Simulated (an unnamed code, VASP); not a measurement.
# Cross-check of YbMn2Sb2 between VASP and the unnamed code

Aim: how closely do two programs agree when they are given the same cell, functional and k mesh? The cell is taken from a series of VASP runs on this material, whose earlier steps may have relaxed, scaled or displaced it; both programs get it as it stands. Other levels of theory on this material are compared in a session of their own.

Main program and level: unnamed code; plane waves, with VASP 6.6.1 beside it; single point at LDA.

In doubt: warnings of the run leave room for a lower electronic state, so energies may not be the lowest and differences between runs may mislead.

### Step 1. Starting point

It takes space group P-3m1 (No. 164, trigonal). Conventional cell: a = 4.522 Å, b = 4.522 Å, c = 7.439 Å, α = 90.00°, β = 90.00°, γ = 120.00°. Yb has 6 Sb at 3.25 Å nearest. Nearest to Sb lie 4 Mn at 2.68 to 2.76 Å and 3 Yb at 3.25 Å. Nearest to Mn lie 4 Sb at 2.68 to 2.76 Å. Farther neighbours are not listed.

### Step 2. VASP: single point, LDA

A single point gives forces, pressure and levels at one fixed geometry, so differences don't come from the geometry; what else differs is listed under the comparison.

Lines of VASP's logs that name or quote its potential files are left out.

The input, INCAR:

```
SYSTEM = YbMn2Sb2
PREC = Accurate
ENCUT = 420
EDIFF = 1E-06
NELM = 150
ISMEAR = 1
SIGMA = 0.1
LREAL = .FALSE.
ALGO = Normal
GGA = CA
NBANDS = 39
ISPIN = 2
MAGMOM = 1 0 0 4 4
LMAXMIX = 6
LORBIT = 11
LWAVE = .FALSE.
LCHARG = .FALSE.
KPAR = 4
```

The input, POSCAR:

```
YbMn2Sb2
1.0
    4.5220000000      0.0000000000      0.0000000000
   -2.2610000000      3.9161668759      0.0000000000
    0.0000000000      0.0000000000      7.4390000000
Yb Sb Mn
1 2 2
Direct
    0.0000000000      0.0000000000      0.0000000000
    0.6666666667      0.3333333333      0.7400000000
    0.3333333333      0.6666666667      0.2600000000
    0.6666666667      0.3333333333      0.3800000000
    0.3333333333      0.6666666667      0.6200000000
```

The input, KPOINTS:

```
Automatic mesh
0
Gamma
8 8 4
0 0 0
```

PAW data sets: Yb, Sb and Mn_pv (PBE family, release 64).

Started as:

```bash
mpirun -np 4 vasp_std
```

Numbers of over 12 decimals in the logs are rounded to 6 here.

What it wrote:

```text
[banner, memory and clock lines left out]
running    4 mpi-ranks, on    1 nodes
 distrk:  each k-point on    1 cores,    4 groups
 distr:  one band on    1 cores,    1 groups

 POSCAR found type information on POSCAR YbSbMn
 POSCAR found :  3 types and       5 ions
|                                                                             |
|               ----> ADVICE to this user running VASP <----                  |
|                                                                             |
|     You enforced a specific xc type in the INCAR file but a different       |
|     [... a line on the potential file left out ...]
|     I HOPE YOU KNOW WHAT YOU ARE DOING!                                     |
|                                                                             |

 LDA part: xc-table for (Slater(with rela. corr.)+CA(PZ))
 , standard interpolation
 POSCAR, INCAR and KPOINTS ok, starting setup
 FFT: planning ... GRIDC
 FFT: planning ... GRID_SOFT
 FFT: planning ... GRID
 WAVECAR not read
 entering main loop
       N       E                     dE             d eps       ncg     rms          rms(c)
DAV:   1     0.467068390638E+03    0.46707E+03   -0.24098E+04  8726   0.641E+03
DAV:   2     0.290960508209E+02   -0.43797E+03   -0.41899E+03  7935   0.103E+03
DAV:   3    -0.285025020826E+02   -0.57599E+02   -0.56202E+02  7562   0.180E+02
DAV:   4    -0.343038346825E+02   -0.58013E+01   -0.57478E+01  8979   0.477E+01
DAV:   5    -0.360298850438E+02   -0.17261E+01   -0.17197E+01 10207   0.185E+01    0.261E+01
DAV:   6    -0.801215402142E+02   -0.44092E+02   -0.11565E+02  9082   0.201E+02    0.123E+02
DAV:   7    -0.368712177115E+02    0.43250E+02   -0.19975E+02  6996   0.119E+02    0.555E+01
DAV:   8    -0.338744952544E+02    0.29967E+01   -0.70804E+00  8070   0.799E+01    0.132E+01
DAV:   9    -0.377769860434E+02   -0.39025E+01   -0.28576E+01  8174   0.800E+01    0.614E+01
DAV:  10    -0.343266936323E+02    0.34503E+01   -0.94446E+00  9857   0.353E+01    0.284E+01
[... 120 further cycles ...]
DAV: 131    -0.332119865864E+02    0.13249E-03   -0.46761E-05  7326   0.229E-01    0.139E-01
DAV: 132    -0.332119778217E+02    0.87647E-05   -0.10371E-05  7276   0.257E-02    0.130E-01
DAV: 133    -0.332119236509E+02    0.54171E-04   -0.18567E-05  6695   0.142E-01    0.908E-02
DAV: 134    -0.332118916869E+02    0.31964E-04   -0.23648E-05  7756   0.142E-01    0.576E-02
DAV: 135    -0.332118932253E+02   -0.15385E-05   -0.50085E-06  6645   0.151E-02    0.514E-02
DAV: 136    -0.332118886103E+02    0.46151E-05   -0.17704E-06  4022   0.440E-02    0.392E-02
DAV: 137    -0.332118867043E+02    0.19060E-05   -0.84469E-07  3470   0.224E-02    0.310E-02
DAV: 138    -0.332118853217E+02    0.13827E-05   -0.44418E-07  3297   0.160E-02    0.240E-02
DAV: 139    -0.332118830051E+02    0.23166E-05   -0.11766E-06  3591   0.338E-02    0.163E-02
DAV: 140    -0.332118829990E+02    0.60500E-08   -0.77878E-07  4028   0.894E-03
   1 F= -.33211883E+02 E0= -.33209231E+02  d E =-.795637E-02  mag=     7.6161
```

From OUTCAR (step 2):

```text
ion  position               nearest neighbor table
   1  0.000  0.000  0.000-   2 3.25   3 3.25   3 3.25   2 3.25   2 3.25   3 3.25
   2  0.667  0.333  0.740-   4 2.68   5 2.76   5 2.76   5 2.76   1 3.25   1 3.25   1 3.25
   3  0.333  0.667  0.260-   5 2.68   4 2.76   4 2.76   4 2.76   1 3.25   1 3.25   1 3.25
   4  0.667  0.333  0.380-   2 2.68   3 2.76   3 2.76   3 2.76   5 3.16   5 3.16   5 3.16
   5  0.333  0.667  0.620-   3 2.68   2 2.76   2 2.76   2 2.76   4 3.16   4 3.16   4 3.16

  LATTYP: Found a hexagonal cell.
 ALAT       =     4.5220000000
 C/A-ratio  =     1.6450685537

 Subroutine GETGRP returns: Found 12 space group operations
 (whereof 12 operations were pure point group operations)

The static configuration has the point symmetry D_3d.

 Found     35 irreducible k-points:

   k-points           NKPTS =     35   k-points in BZ     NKDIM =     35   number of bands    NBANDS=     39

   dimension x,y,z NGX =    30 NGY =   30 NGZ =   50
   dimension x,y,z NGXF=    60 NGYF=   60 NGZF=  100

   ENCUT  =  420.0 eV  30.87 Ry    5.56 a.u.   7.56  7.56 12.43*2*pi/ulx,y,z

   NELECT =      60.0000    total number of electrons

 k-points in reciprocal lattice and weights: Automatic mesh
   0.00000000  0.00000000  0.00000000       0.004
   0.12500000  0.00000000  0.00000000       0.023
   0.25000000  0.00000000  0.00000000       0.023
   0.37500000  0.00000000  0.00000000       0.023
   0.50000000  0.00000000  0.00000000       0.012
   0.12500000  0.12500000  0.00000000       0.023
   0.25000000  0.12500000  0.00000000       0.047
   0.37500000  0.12500000  0.00000000       0.047
   0.25000000  0.25000000  0.00000000       0.023
[...]
0.25000000  0.25000000  0.50000000       0.023
   0.37500000  0.25000000  0.50000000       0.023

 average (electrostatic) potential at core
       1 -31.9732       2 -86.9817       3 -86.9817       4 -69.3133       5 -69.3133

 E-fermi :   4.6980

 spin component 1
 k-point     1 :       0.0000    0.0000    0.0000
  band No.  band energies     occupation
    ...
     28       4.3478      1.00000
     29       4.3478      1.00000
     30       4.3729      1.00002
     31       4.5697      1.03497
     32       4.5697      1.03497
     33       6.0500     -0.00000
     34       6.2011     -0.00000
     35       6.2011     -0.00000
     36       6.4981     -0.00000
     37       6.8010      0.00000
    ...

 k-point     2 :       0.1250    0.0000    0.0000
  band No.  band energies     occupation
    ...
     28       4.3237      1.00000
     29       4.3434      1.00000
     30       4.3550      1.00001
     31       4.3576      1.00001
     32       4.5007      1.00872
     33       5.0218     -0.00002
     34       5.7326     -0.00000
     35       5.8538     -0.00000
     36       6.7626      0.00000
     37       6.9341      0.00000
    ...

 k-point     3 :       0.2500    0.0000    0.0000
  band No.  band energies     occupation
    ...
     29       4.3430      1.00000
     30       4.3450      1.00000
     31       4.3512      1.00001
     32       4.4005      1.00011
     33       4.4299      1.00050
     34       5.0184     -0.00003
     35       5.1809     -0.00000
     36       6.6287     -0.00000
     37       7.2585      0.00000
     38       8.0760      0.00000
    ...

 k-point     4 :       0.3750    0.0000    0.0000
  band No.  band energies     occupation
    ...
     30       4.3374      1.00000
     31       4.3450      1.00000
     32       4.3536      1.00001
     33       4.4141      1.00022
     34       4.4445      1.00099
     35       4.8690     -0.01810
     36       6.2908     -0.00000
     37       7.7496      0.00000
     38       8.1041      0.00000
     39       8.5310      0.00000

 k-point     5 :       0.5000    0.0000    0.0000
  band No.  band energies     occupation
    ...
     30       4.3347      1.00000
     31       4.3430      1.00000
     32       4.3553      1.00001
     33       4.3876      1.00005
     34       4.4130      1.00021
     35       4.7728      0.02450
     36       6.1185     -0.00000
     37       7.8469      0.00000
     38       7.9770      0.00000
     39       8.9783      0.00000

 k-point     6 :       0.1250    0.1250    0.0000
  band No.  band energies     occupation
    ...
     29       4.3447      1.00000
     30       4.3453      1.00000
     31       4.3542      1.00001
     32       4.4090      1.00017
     33       4.4888      1.00587
     34       4.9589     -0.00070
     35       5.5941     -0.00000
     36       6.8611      0.00000
     37       7.4479      0.00000
     38       7.6738      0.00000
    ...

  Total       -7.5812832     -7.5812832     -6.4357103     -0.0000000     -0.0000000      0.0000000
  in kB      -92.2034125    -92.2034125    -78.2709780     -0.0000000     -0.0000000      0.0000000
  external PRESSURE =     -87.5592676 kB  Pullay stress =       0.0000000 kB

  energy-cutoff  :      420.00
  volume of cell :      131.74
      direct lattice vectors                 reciprocal lattice vectors
     4.522000000  0.000000000  0.000000000     0.221141088  0.127675867  0.000000000
    -2.261000000  3.916166876  0.000000000     0.000000000  0.255351733  0.000000000
     0.000000000  0.000000000  7.439000000     0.000000000  0.000000000  0.134426670

 POSITION                                       TOTAL-FORCE (eV/Angst)
 -----------------------------------------------------------------------------------
      0.00000      0.00000      0.00000        -0.000000     -0.000000      0.000000
      2.26100      1.30539      5.50486        -0.000000      0.000000     -0.060975
     -0.00000      2.61078      1.93414        -0.000000     -0.000000      0.060975
      2.26100      1.30539      2.82682         0.000000     -0.000000     -0.017540
     -0.00000      2.61078      4.61218         0.000000      0.000000      0.017540
 -----------------------------------------------------------------------------------
    total drift:                                0.000000      0.000000      0.000000

  FREE ENERGIE OF THE ION-ELECTRON SYSTEM (eV)
  ---------------------------------------------------
  free  energy   TOTEN  =       -33.2118829990 eV

  energy  without entropy=      -33.2039266311  energy(sigma->0) =      -33.20923088

 total charge
# of ion       s       p       d       f       tot
--------------------------------------------------
    1        2.119   5.950   0.302  13.627  21.998
    2        1.123   1.372   0.030   0.000   2.526
    3        1.123   1.372   0.030   0.000   2.526
    4        0.267   6.187   5.029   0.000  11.483
    5        0.267   6.187   5.029   0.000  11.483
--------------------------------------------------
tot          4.901  21.068  10.420  13.627  50.016

 magnetization (x)
# of ion       s       p       d       f       tot
--------------------------------------------------
    1        0.006  -0.001   0.023  -0.020   0.008
    2        0.002  -0.058   0.008   0.000  -0.048
    3        0.002  -0.058   0.008   0.000  -0.048
    4        0.032   0.029   3.488   0.000   3.548
    5        0.032   0.029   3.488   0.000   3.548
--------------------------------------------------
tot          0.073  -0.060   7.015  -0.020   7.008

[... 6 further parts left out ...]
```

The PAW data sets were made with PBE, a small mismatch for LDA.

(Continued in part 2 of 2.)

[Lines on the potential files, build, host, timing and source positions are cut from VASP's logs without a mark.]

[Logs are printed without paths, hosts, clocks, repeated set-up lines and the standing remarks that a program may print on its own settings, such as how far it seeks lower states.]

[Hosts, paths, dates, database ids (printed as entryN), source tags and the programs' standing remarks are cut or masked in the printed files.]
